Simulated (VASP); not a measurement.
Write the native input for VASP 6.6.1 that does the following.

```
Task                   : single point
Functional             : PBEsol
Dispersion             : D4
Potentials or basis    : VASP PAW PBE potentials, release 64 (Sc_sv, Ag)
Cutoff                 : 520 eV
k mesh                 : 2 × 2 × 2
Occupations            : methfessel-paxton, width 0.01 eV
Spin                   : no spin polarisation
Dipole correction      : no
Further INCAR settings : ALGO = Normal; EDIFF = 1e-06; NBANDS = 30
```

The structure of ScAg3 lies in POSCAR:

```
ScAg3
1.0
    0.0000000000      3.3198771300      3.3198771300
    3.3198771300      0.0000000000      3.3198771300
    3.3198771300      3.3198771300      0.0000000000
Sc Ag
1 3
Direct
    0.0000000000      0.0000000000      0.0000000000
    0.2500000000      0.2500000000      0.2500000000
    0.7500000000      0.7500000000      0.7500000000
    0.5000000000      0.5000000000      0.5000000000
```

The cell comes from a database or a generator and needn't be the stable form of this composition.

One way to write it, as run:

INCAR

```
SYSTEM = ScAg3
PREC = Accurate
ENCUT = 520
EDIFF = 1E-6
ISMEAR = 1
SIGMA = 0.01
LREAL = .False.
LASPH = .True.
NELM = 100
ALGO = Normal
ISIF = 2
LWAVE = .False.
LCHARG = .False.
GGA = PS
IVDW = 13
NBANDS = 30
```

KPOINTS

```
regular mesh
0
Gamma
  2 2 2
  0 0 0
```

Potentials or basis: VASP PAW PBE potentials, release 64 (Sc_sv, Ag).

The run is started by

```sh
$ cat potpaw_PBE.64/Sc_sv/POTCAR potpaw_PBE.64/Ag/POTCAR > POTCAR
$ mpirun -np 1 vasp_std > vasp.out
```

It gave:

* Pressure: -5.5 GPa
* Band gap on the k mesh: none (metal or under the smearing width)
* Dispersion energy per atom: -0.279 eV

Caveat: the k mesh is coarse (spacing up to 0.82 Å⁻¹), so the values aren't converged; the PAW data sets were made with another functional, which shifts forces and pressure a little; pairwise dispersion overbinds metals, which lowers pressure and volume.

Wall time 11 s on 1 thread of AMD EPYC 7R13 Processor (Zen 3) (shared host), peak memory 0.17 GiB.
